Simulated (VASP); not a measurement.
**MoS2: band edges, masses and strain**

Wanted: where the band edges of MoS2 lie, how heavy the carriers are and how strain moves the gap. The start is a cell from a database of measured crystal structures.

Method: PBEsol; plane waves and PAW (Mo_sv, S), in the first sound run; inputs show where later runs differ, in VASP 6.6.1.

Report form: the programs' logs are mostly left out.

### 1. The starting structure

It takes space group R3m (No. 160, trigonal). Conventional cell: a = 3.160 Å, b = 3.160 Å, c = 18.450 Å, α = 90.00°, β = 90.00°, γ = 120.00°. Nearest to Mo lie 6 S at 2.39 Å. S has 3 Mo at 2.39 Å nearest. S has 3 Mo at 2.39 Å nearest. Farther neighbours and most contacts between anions are not listed.

Structure file:

```
Mo S
1.0
     1.58000    0.91221    6.15000
    -1.58000    0.91221    6.15000
     0.00000   -1.82443    6.15000
Mo S
1 2
Direct
  0.00000 0.00000 0.00000
  0.25000 0.25000 0.25000
  0.41700 0.41700 0.41700
```

### 2. Relaxation of the atoms

The cell is kept as given; the atoms are relaxed first, so that no residual force shifts the band edges.

INCAR reads:

```
SYSTEM = MoS2
PREC = Accurate
ENCUT = 400
EDIFF = 1E-06
NELM = 100
ISMEAR = 0
SIGMA = 0.02
LREAL = .FALSE.
ALGO = Normal
GGA = PS
NBANDS = 19
LASPH = .TRUE.
LORBIT = 11
LWAVE = .FALSE.
LCHARG = .FALSE.
KPAR = 4
IBRION = 2
NSW = 40
ISIF = 2
EDIFFG = -0.005
```

POSCAR reads:

```
MoS2
1.0
    1.5799999400      0.9122133910      6.1500000000
   -1.5799999400      0.9122133910      6.1500000000
    0.0000000000     -1.8244267820      6.1500000000
Mo S
1 2
Direct
    0.0000000000      0.0000000000      0.0000000000
    0.2500000000      0.2500000000      0.2500000000
    0.4170000000      0.4170000000      0.4170000000
```

KPOINTS reads:

```
Automatic mesh
0
Gamma
10 10 10
0 0 0
```

PAW data sets: Mo_sv and S (PBE family, release 64).

Launch:

```
> mpirun -np 4 vasp_std
```

It took 71 s on 4 MPI ranks of Intel Xeon 6975P-C (Granite Rapids), shared host; peak memory 1.2 GiB; 4.2 min of CPU time.

The gap is read on the k-mesh alone, so it is an upper bound where the band edges lie off the mesh. The PAW data sets were made with PBE, which is usual practice but a small mismatch for other functionals. The run keeps the 6 symmetry operations of its start, so it cannot find a distortion of lower symmetry.

The steps of the relaxation:

| step | energy less that of the first step (eV) | largest force (eV/Å) |
| --- | --- | --- |
| 1 | 0.0000 | 0.2616 |
| 2 | -0.0023 | 0.1079 |
| 3 | -0.0023 | 0.0912 |
| 4 | -0.0024 | 0.0826 |
| 5 | -0.0025 | 0.0006 |

The atoms that moved most (Å):

| atom | dx | dy | dz | length |
| --- | --- | --- | --- | --- |
| S2 | 0.000 | 0.000 | -0.012 | 0.012 |
| S3 | 0.000 | 0.000 | 0.010 | 0.010 |

Final coordinates:

```xyz
3
Lattice="1.5800 0.9122 6.1500 -1.5800 0.9122 6.1500 0.0000 -1.8244 6.1500" Properties=species:S:1:pos:R:3 pbc="T T T"
Mo    0.0000    0.0000    0.0018
S     0.0000    0.0000    4.6006
S     0.0000    0.0000    7.7038
```

This step gave:

```
SCF cycles                     : 32
electrons                      : 26
bands                          : 19
irreducible k-points           : 116
symmetry operations            : 6
free energy (TOTEN)            : -23.44 eV
Fermi energy                   : 7.814 eV
pressure                       : -1.045 GPa
metallic                       : no
valence top at k               : 0.5, 0.5, 0.5
conduction bottom at k         : -0.2, 0.2, 0
least direct gap at k          : -0.3, 0.3, 0
gap on the k-mesh              : 0.9163 eV
least direct gap on the k-mesh : 1.970 eV
```

The relaxation ends 0.8 meV an atom lower, with a largest force of 6.0e-4 eV/Å.

### 3. Bands on a dense mesh

A dense even mesh and a path are solved together, since either alone can miss a band edge.

INCAR, as its differences from that of step 2:

```diff
@@ -10,3 +10,3 @@
 GGA = PS
-NBANDS = 19
+NBANDS = 26
 LASPH = .TRUE.
@@ -16,5 +16,2 @@
 KPAR = 4
-IBRION = 2
-NSW = 40
 ISIF = 2
-EDIFFG = -0.005
```

POSCAR reads:

```
MoS2
1.0
    1.5799999400      0.9122133910      6.1500000000
   -1.5799999400      0.9122133910      6.1500000000
    0.0000000000     -1.8244267820      6.1500000000
Mo S
1 2
Direct
    0.0000969778      0.0000969778      0.0000969778
    0.2493547625      0.2493547625      0.2493547625
    0.4175482597      0.4175482597      0.4175482597
```

KPOINTS reads:

```
Automatic mesh
0
Gamma
14 14 14
0 0 0
```

KPOINTS_OPT reads:

```
Line mode
24
Line-mode
Reciprocal
  0.00000000   0.00000000   0.00000000 GAMMA
  0.50000000   0.00000000   0.00000000 L

  0.50000000   0.00000000   0.00000000 L
  0.50000000   0.18133401  -0.18133401 B1

  0.81866599   0.50000000   0.18133401 B
  0.50000000   0.50000000   0.50000000 Z

  0.50000000   0.50000000   0.50000000 Z
  0.00000000   0.00000000   0.00000000 GAMMA

  0.00000000   0.00000000   0.00000000 GAMMA
  0.34066700   0.00000000  -0.34066700 X

  0.65933300   0.34066700   0.00000000 Q
  0.50000000   0.50000000   0.00000000 F

  0.50000000   0.50000000   0.00000000 F
  0.65933300   0.65933300   0.18133401 P1

  0.65933300   0.65933300   0.18133401 P1
  0.50000000   0.50000000   0.50000000 Z

  0.50000000   0.00000000   0.00000000 L
  0.81866599   0.34066700   0.34066700 P
```

Launch:

```
> mpirun -np 4 vasp_std
```

Run time: 2.3 min. Hardware: 4 MPI ranks; peak memory 2.2 GiB; 8.1 min of CPU time.

Numbers from this step:

```
SCF cycles                        : 14
bands                             : 26
irreducible k-points              : 288
Fermi energy                      : 7.852 eV
pressure                          : -1.031 GPa
least gap on mesh and path        : 0.8841 eV
least direct gap on mesh and path : 1.734 eV
conduction bottom at k            : 0.1777, 0, -0.1777
least direct gap at k             : 0.5, 0.1656, -0.1656
```

Electronic bands along the path, in eV, zero at the valence-band top; v1 is the highest filled band, c1 the lowest empty one:

| point | v4 | v3 | v2 | v1 | c1 | c2 | c3 | c4 |
| --- | --- | --- | --- | --- | --- | --- | --- | --- |
| Γ | -2.27 | -2.27 | -1.24 | -1.21 | 2.05 | 2.05 | 2.46 | 2.46 |
| 0.48 of the way | -3.24 | -2.57 | -1.61 | -1.48 | 1.21 | 1.82 | 2.53 | 3.00 |
| L | -4.00 | -2.36 | -1.60 | -1.49 | 1.62 | 2.02 | 3.46 | 3.48 |
| 0.48 of the way | -3.84 | -3.06 | -2.54 | -1.10 | 1.42 | 2.27 | 2.66 | 3.97 |
| B1 | -4.38 | -3.79 | -2.82 | -0.77 | 1.03 | 2.25 | 3.02 | 4.25 |
| jump to B | -4.38 | -3.79 | -2.82 | -0.77 | 1.03 | 2.25 | 3.02 | 4.25 |
| 0.48 of the way | -4.13 | -2.78 | -1.93 | -1.56 | 1.46 | 1.84 | 2.18 | 3.61 |
| Z | -3.41 | -2.24 | -2.24 | 0.00 | 2.15 | 2.15 | 2.32 | 2.32 |
| 0.52 of the way | -2.58 | -2.25 | -2.25 | -0.31 | 2.08 | 2.08 | 2.40 | 2.40 |
| Γ | -2.27 | -2.27 | -1.24 | -1.21 | 2.05 | 2.05 | 2.46 | 2.46 |
| 0.48 of the way | -3.71 | -2.69 | -1.54 | -1.49 | 0.91 | 1.79 | 2.25 | 3.60 |
| X | -4.39 | -3.71 | -2.88 | -0.75 | 1.00 | 2.26 | 3.00 | 4.26 |
| jump to Q | -4.39 | -3.71 | -2.88 | -0.75 | 1.00 | 2.26 | 3.00 | 4.26 |
| 0.48 of the way | -4.04 | -3.30 | -2.76 | -1.01 | 1.50 | 2.45 | 2.96 | 3.63 |
| F | -3.92 | -2.94 | -1.79 | -1.32 | 1.58 | 2.16 | 2.98 | 3.92 |
| 0.48 of the way | -3.93 | -2.91 | -1.78 | -1.32 | 1.58 | 2.17 | 2.99 | 3.89 |
| P1 | -3.94 | -2.81 | -1.75 | -1.34 | 1.58 | 2.19 | 3.04 | 3.80 |
| 0.48 of the way | -3.24 | -2.56 | -2.40 | -1.41 | 1.64 | 2.04 | 2.13 | 3.24 |
| Z | -3.41 | -2.24 | -2.24 | 0.00 | 2.15 | 2.15 | 2.32 | 2.32 |
| jump to L | -4.00 | -2.36 | -1.60 | -1.49 | 1.62 | 2.02 | 3.46 | 3.48 |
| 0.48 of the way | -3.98 | -2.51 | -1.64 | -1.43 | 1.61 | 2.09 | 3.32 | 3.58 |
| P | -3.94 | -2.81 | -1.75 | -1.34 | 1.58 | 2.19 | 3.04 | 3.80 |

Of the projections kept (Mo, S), the largest for each band there; the rest of the weight can lie on other orbitals:

| point | v4 | v3 | v2 | v1 | c1 | c2 | c3 | c4 |
| --- | --- | --- | --- | --- | --- | --- | --- | --- |
| Γ | Mo 0.62 | Mo 0.62 | S 0.58 | Mo 0.53 | S 0.51 | S 0.51 | S 0.61 | S 0.61 |
| L | Mo 0.57 | S 0.72 | S 0.82 | Mo 0.71 | Mo 0.96 | Mo 0.92 | Mo 0.63 | Mo 0.62 |
| B1 | S 0.64 | S 0.78 | S 0.67 | Mo 0.84 | Mo 0.92 | Mo 0.79 | Mo 0.78 | Mo 0.71 |
| B | S 0.64 | S 0.78 | S 0.67 | Mo 0.84 | Mo 0.92 | Mo 0.79 | Mo 0.78 | Mo 0.71 |
| Z | Mo 0.71 | Mo 0.63 | Mo 0.63 | Mo 0.70 | S 0.52 | S 0.52 | S 0.60 | S 0.60 |
| Γ | Mo 0.62 | Mo 0.62 | S 0.58 | Mo 0.53 | S 0.51 | S 0.51 | S 0.61 | S 0.61 |

At this level the gap is 0.88 eV.

On this path the gap is indirect, 0.88 eV, with the valence top at Z and the conduction bottom between Γ and X. The least direct gap is 1.73 eV.

### 4. Effective masses

Masses follow from the curvature at each edge; two step lengths test the parabola and the numerical noise.

INCAR reads:

```
SYSTEM = MoS2
PREC = Accurate
ENCUT = 400
EDIFF = 1E-08
NELM = 100
ISMEAR = 0
SIGMA = 0.02
LREAL = .FALSE.
ALGO = Normal
GGA = PS
NBANDS = 19
LASPH = .TRUE.
LORBIT = 11
LWAVE = .FALSE.
LCHARG = .FALSE.
KPAR = 4
```

POSCAR is that of step 3.

KPOINTS reads:

```
Automatic mesh
0
Gamma
10 10 10
0 0 0
```

KPOINTS_OPT reads:

```
points round the band edges
26
Reciprocal
  0.5000000000   0.5000000000   0.5000000000 1
  0.1777393000   0.0000000000  -0.1777393000 1
  0.4979882816   0.5020117184   0.5000000000 1
  0.5020117184   0.4979882816   0.5000000000 1
  0.4988385338   0.4988385338   0.5023229323 1
  0.5011614662   0.5011614662   0.4976770677 1
  0.4921695768   0.4921695768   0.4921695768 1
  0.5078304232   0.5078304232   0.5078304232 1
  0.4924560560   0.5075439440   0.5000000000 1
  0.5075439440   0.4924560560   0.5000000000 1
  0.4956445019   0.4956445019   0.5087109962 1
  0.5043554981   0.5043554981   0.4912890038 1
  0.4706359130   0.4706359130   0.4706359130 1
  0.5293640870   0.5293640870   0.5293640870 1
  0.1757275816   0.0020117184  -0.1777393000 1
  0.1797510184  -0.0020117184  -0.1777393000 1
  0.1765778338  -0.0011614662  -0.1754163677 1
  0.1789007662   0.0011614662  -0.1800622323 1
  0.1699088768  -0.0078304232  -0.1855697232 1
  0.1855697232   0.0078304232  -0.1699088768 1
  0.1701953560   0.0075439440  -0.1777393000 1
  0.1852832440  -0.0075439440  -0.1777393000 1
  0.1733838019  -0.0043554981  -0.1690283038 1
  0.1820947981   0.0043554981  -0.1864502962 1
  0.1483752130  -0.0293640870  -0.2071033870 1
  0.2071033870   0.0293640870  -0.1483752130 1
```

Launch:

```
> mpirun -np 4 vasp_std
```

The job ended after 46 s (4 MPI ranks; peak memory 1.3 GiB; 2.7 min of CPU time).

This step gave:

| Quantity | Value |
| --- | --- |
| SCF cycles | 17 |
| bands | 19 |
| irreducible k-points | 116 |
| Fermi energy | 7.814 eV |
| pressure | -1.029 GPa |
| least direct gap at k | -0.3, 0.3, 0 |

Central differences; holes have negative curvature. Effective masses along the Cartesian axes:

| edge | band from the gap | direction | step (Å⁻¹) | mass (electron masses) |
| --- | --- | --- | --- | --- |
| VBM | -1 | x | 0.008 | -0.6531 |
| VBM | -1 | y | 0.008 | -0.6532 |
| VBM | -1 | z | 0.008 | -0.9039 |
| VBM | -1 | x | 0.03 | -0.6863 |
| VBM | -1 | y | 0.03 | -0.6877 |
| VBM | -1 | z | 0.03 | -0.8961 |
| CBM | 1 | x | 0.008 | 0.7638 |
| CBM | 1 | y | 0.008 | 0.6733 |
| CBM | 1 | z | 0.008 | 0.5332 |
| CBM | 1 | x | 0.03 | 0.7663 |
| CBM | 1 | y | 0.03 | 0.6757 |
| CBM | 1 | z | 0.03 | 0.5359 |

The run ends at a pressure of -1.03 GPa, with forces up to 3.4e-4 eV/Å.

### 5. Bands with spin-orbit coupling

This step: PBEsol, spin-orbit coupling; plane waves and PAW (Mo_sv, S) (VASP 6.6.1).

Spin-orbit coupling can split and shift the band edges, more so for heavy elements, so the bands are solved again with spinors.

INCAR reads:

```
SYSTEM = MoS2
PREC = Accurate
ENCUT = 400
EDIFF = 1E-06
NELM = 100
ISMEAR = 0
SIGMA = 0.02
LREAL = .FALSE.
ALGO = Normal
GGA = PS
LNONCOLLINEAR = .TRUE.
MAGMOM = 0 0 0 0 0 0 0 0 0
NBANDS = 38
GGA_COMPAT = .FALSE.
LASPH = .TRUE.
LSORBIT = .TRUE.
LMAXMIX = 4
LORBIT = 11
LWAVE = .FALSE.
LCHARG = .FALSE.
KPAR = 4
ISIF = 2
```

POSCAR is that of step 4.

KPOINTS is that of step 4.

KPOINTS_OPT reads:

```
Line mode
16
Line-mode
Reciprocal
  0.00000000   0.00000000   0.00000000 GAMMA
  0.50000000   0.00000000   0.00000000 L

  0.50000000   0.00000000   0.00000000 L
  0.50000000   0.18133401  -0.18133401 B1

  0.81866599   0.50000000   0.18133401 B
  0.50000000   0.50000000   0.50000000 Z

  0.50000000   0.50000000   0.50000000 Z
  0.00000000   0.00000000   0.00000000 GAMMA

  0.00000000   0.00000000   0.00000000 GAMMA
  0.34066700   0.00000000  -0.34066700 X

  0.65933300   0.34066700   0.00000000 Q
  0.50000000   0.50000000   0.00000000 F

  0.50000000   0.50000000   0.00000000 F
  0.65933300   0.65933300   0.18133401 P1

  0.65933300   0.65933300   0.18133401 P1
  0.50000000   0.50000000   0.50000000 Z

  0.50000000   0.00000000   0.00000000 L
  0.81866599   0.34066700   0.34066700 P
```

Launch:

```
> mpirun -np 4 vasp_ncl
```

It took 7.4 min on 4 MPI ranks; peak memory 3.8 GiB; 28 min of CPU time.

Numbers from this step:

| Property | Result |
| --- | --- |
| SCF cycles | 15 |
| bands | 38 |
| irreducible k-points | 220 |
| free energy (TOTEN) | -23.54 eV |
| Fermi energy | 7.832 eV |
| pressure | -1.012 GPa |
| least gap on mesh and path | 0.8545 eV |
| least direct gap on mesh and path | 1.656 eV |
| conduction bottom at k | 0.1817, 0, -0.1817 |
| least direct gap at k | 0.5, 0.1692, -0.1692 |

The spin moment in the PAW sphere vanishes on all atoms.

On-site spin-orbit energy by atom:

| atom | on-site spin-orbit energy (eV) |
| --- | --- |
| Mo1 | -0.192 |
| S2 | -0.002 |
| S3 | -0.002 |

The electronic bands at the labelled points (eV, zero at the valence-band top; v1 is the highest filled band, c1 the lowest empty one):

| point | v4 | v3 | v2 | v1 | c1 | c2 | c3 | c4 |
| --- | --- | --- | --- | --- | --- | --- | --- | --- |
| Γ | -1.24 | -1.24 | -1.21 | -1.21 | 2.00 | 2.00 | 2.08 | 2.08 |
| 0.47 of the way | -1.59 | -1.58 | -1.45 | -1.45 | 1.20 | 1.21 | 1.84 | 1.84 |
| L | -1.61 | -1.61 | -1.48 | -1.48 | 1.61 | 1.61 | 2.02 | 2.02 |
| 0.47 of the way | -2.53 | -2.52 | -1.17 | -1.05 | 1.41 | 1.46 | 2.19 | 2.33 |
| B1 | -2.83 | -2.82 | -0.84 | -0.70 | 1.02 | 1.02 | 2.22 | 2.28 |
| jump to B | -2.83 | -2.82 | -0.84 | -0.70 | 1.02 | 1.02 | 2.22 | 2.28 |
| 0.47 of the way | -1.96 | -1.91 | -1.61 | -1.53 | 1.42 | 1.51 | 1.82 | 1.89 |
| Z | -2.20 | -2.20 | 0.00 | 0.00 | 2.10 | 2.10 | 2.17 | 2.17 |
| 0.47 of the way | -2.21 | -2.21 | -0.25 | -0.25 | 2.05 | 2.05 | 2.11 | 2.14 |
| Γ | -1.24 | -1.24 | -1.21 | -1.21 | 2.00 | 2.00 | 2.08 | 2.08 |
| 0.47 of the way | -1.58 | -1.51 | -1.46 | -1.45 | 0.91 | 0.94 | 1.77 | 1.78 |
| X | -2.88 | -2.87 | -0.82 | -0.68 | 0.99 | 0.99 | 2.23 | 2.28 |
| jump to Q | -2.88 | -2.87 | -0.82 | -0.68 | 0.99 | 0.99 | 2.23 | 2.28 |
| 0.47 of the way | -2.77 | -2.75 | -1.06 | -0.95 | 1.46 | 1.51 | 2.39 | 2.53 |
| F | -1.79 | -1.79 | -1.32 | -1.32 | 1.56 | 1.56 | 2.16 | 2.16 |
| 0.47 of the way | -1.79 | -1.78 | -1.32 | -1.32 | 1.57 | 1.57 | 2.16 | 2.17 |
| P1 | -1.76 | -1.75 | -1.34 | -1.34 | 1.57 | 1.57 | 2.18 | 2.19 |
| 0.47 of the way | -2.41 | -2.41 | -1.45 | -1.44 | 1.62 | 1.62 | 2.01 | 2.05 |
| Z | -2.20 | -2.20 | 0.00 | 0.00 | 2.10 | 2.10 | 2.17 | 2.17 |
| jump to L | -1.61 | -1.61 | -1.48 | -1.48 | 1.61 | 1.61 | 2.02 | 2.02 |
| 0.47 of the way | -1.66 | -1.65 | -1.42 | -1.42 | 1.60 | 1.60 | 2.09 | 2.09 |
| P | -1.76 | -1.75 | -1.34 | -1.34 | 1.57 | 1.57 | 2.18 | 2.19 |

Of the projections kept (Mo, S), the largest for each band there; the rest of the weight can lie on other orbitals:

| point | v4 | v3 | v2 | v1 | c1 | c2 | c3 | c4 |
| --- | --- | --- | --- | --- | --- | --- | --- | --- |
| Γ | S 0.65 | S 0.65 | Mo 0.60 | Mo 0.60 | S 0.51 | S 0.51 | S 0.51 | S 0.51 |
| L | S 0.75 | S 0.75 | Mo 0.63 | Mo 0.63 | Mo 0.96 | Mo 0.96 | Mo 0.92 | Mo 0.92 |
| B1 | S 0.67 | S 0.67 | Mo 0.84 | Mo 0.83 | Mo 0.92 | Mo 0.92 | Mo 0.79 | Mo 0.79 |
| B | S 0.67 | S 0.67 | Mo 0.84 | Mo 0.83 | Mo 0.92 | Mo 0.92 | Mo 0.79 | Mo 0.79 |
| Z | Mo 0.63 | Mo 0.63 | Mo 0.70 | Mo 0.70 | S 0.52 | S 0.52 | S 0.54 | S 0.54 |
| Γ | S 0.65 | S 0.65 | Mo 0.60 | Mo 0.60 | S 0.51 | S 0.51 | S 0.51 | S 0.51 |

### 6. Effective masses with spin-orbit coupling

The masses are taken again with the coupling, at the edges of the step before.

INCAR, as its differences from that of step 5:

```diff
@@ -3,3 +3,3 @@
 ENCUT = 400
-EDIFF = 1E-06
+EDIFF = 1E-08
 NELM = 100
@@ -21,2 +21 @@
 KPAR = 4
-ISIF = 2
```

POSCAR is that of step 5.

KPOINTS is that of step 5.

KPOINTS_OPT reads:

```
points round the band edges
26
Reciprocal
  0.5000000000   0.5000000000   0.5000000000 1
  0.1816890700   0.0000000000  -0.1816890700 1
  0.4979882816   0.5020117184   0.5000000000 1
  0.5020117184   0.4979882816   0.5000000000 1
  0.4988385338   0.4988385338   0.5023229323 1
  0.5011614662   0.5011614662   0.4976770677 1
  0.4921695768   0.4921695768   0.4921695768 1
  0.5078304232   0.5078304232   0.5078304232 1
  0.4924560560   0.5075439440   0.5000000000 1
  0.5075439440   0.4924560560   0.5000000000 1
  0.4956445019   0.4956445019   0.5087109962 1
  0.5043554981   0.5043554981   0.4912890038 1
  0.4706359130   0.4706359130   0.4706359130 1
  0.5293640870   0.5293640870   0.5293640870 1
  0.1796773516   0.0020117184  -0.1816890700 1
  0.1837007884  -0.0020117184  -0.1816890700 1
  0.1805276038  -0.0011614662  -0.1793661377 1
  0.1828505362   0.0011614662  -0.1840120023 1
  0.1738586468  -0.0078304232  -0.1895194932 1
  0.1895194932   0.0078304232  -0.1738586468 1
  0.1741451260   0.0075439440  -0.1816890700 1
  0.1892330140  -0.0075439440  -0.1816890700 1
  0.1773335719  -0.0043554981  -0.1729780738 1
  0.1860445681   0.0043554981  -0.1904000662 1
  0.1523249830  -0.0293640870  -0.2110531570 1
  0.2110531570   0.0293640870  -0.1523249830 1
```

Launch:

```
> mpirun -np 4 vasp_ncl
```

Elapsed: 6.6 min, on 4 MPI ranks; peak memory 3.9 GiB.

Numbers from this step:

- SCF cycles: 18
- Fermi energy: 7.831 eV
- least direct gap at k: -0.3, 0.3, 0

The spin moment in the PAW sphere vanishes on all atoms.

On-site spin-orbit energy by atom:

| atom | on-site spin-orbit energy (eV) |
| --- | --- |
| Mo1 | -0.192 |
| S2 | -0.002 |
| S3 | -0.002 |

Central differences; holes have negative curvature. Effective masses along the Cartesian axes:

| edge | band from the gap | direction | step (Å⁻¹) | mass (electron masses) |
| --- | --- | --- | --- | --- |
| VBM | -1 | x | 0.008 | -0.6648 |
| VBM | -2 | x | 0.008 | -0.6389 |
| VBM | -1 | y | 0.008 | -0.6647 |
| VBM | -2 | y | 0.008 | -0.6392 |
| VBM | -1 | z | 0.008 | -0.9028 |
| VBM | -2 | z | 0.008 | -0.9028 |
| VBM | -1 | x | 0.03 | -0.6883 |
| VBM | -2 | x | 0.03 | -0.6809 |
| VBM | -1 | y | 0.03 | -0.6897 |
| VBM | -2 | y | 0.03 | -0.6823 |
| VBM | -1 | z | 0.03 | -0.895 |
| VBM | -2 | z | 0.03 | -0.895 |
| CBM | 1 | x | 0.008 | 0.7312 |
| CBM | 2 | x | 0.008 | 0.7798 |
| CBM | 1 | y | 0.008 | 0.6327 |
| CBM | 2 | y | 0.008 | 0.6914 |
| CBM | 1 | z | 0.008 | 0.5357 |
| CBM | 2 | z | 0.008 | 0.5316 |
| CBM | 1 | x | 0.03 | 0.7334 |
| CBM | 2 | x | 0.03 | 0.7823 |
| CBM | 1 | y | 0.03 | 0.635 |
| CBM | 2 | y | 0.03 | 0.6941 |
| CBM | 1 | z | 0.03 | 0.5383 |
| CBM | 2 | z | 0.03 | 0.5341 |

### 7. Dielectric tensor, Born charges and zone-centre modes

This step: PBEsol; plane waves and PAW (Mo_sv, S) (VASP 6.6.1).

Perturbation theory gives the screening, the Born charges and the zone-centre modes; it wants a tight threshold.

INCAR reads:

```
SYSTEM = MoS2
PREC = Accurate
ENCUT = 400
EDIFF = 1E-08
NELM = 100
ISMEAR = 0
SIGMA = 0.02
LREAL = .FALSE.
ALGO = Normal
GGA = PS
NBANDS = 19
LASPH = .TRUE.
LORBIT = 11
LWAVE = .FALSE.
LCHARG = .FALSE.
KPAR = 4
IBRION = 8
LEPSILON = .TRUE.
```

POSCAR is that of step 6.

KPOINTS reads:

```
Automatic mesh
0
Gamma
14 14 14
0 0 0
```

Launch:

```
> mpirun -np 4 vasp_std
```

The job ended after 41 min (4 MPI ranks).

The run was cut off at its time limit.

More ranks or a longer limit would be the way on.

[end of part 1 of 3]

[Lines on the potential files, build, host, timing and source positions are cut from VASP's logs without a mark.]

[Logs are printed without paths, hosts, clocks, repeated set-up lines and the standing remarks that a program may print on its own settings, such as how far it seeks lower states.]

[Hosts, paths, dates, database ids (printed as entryN), source tags and the programs' standing remarks are cut or masked in the printed files.]

[In band tables of VASP the shares of atoms and orbitals are scaled to a sum of 1 inside the atoms' spheres.]
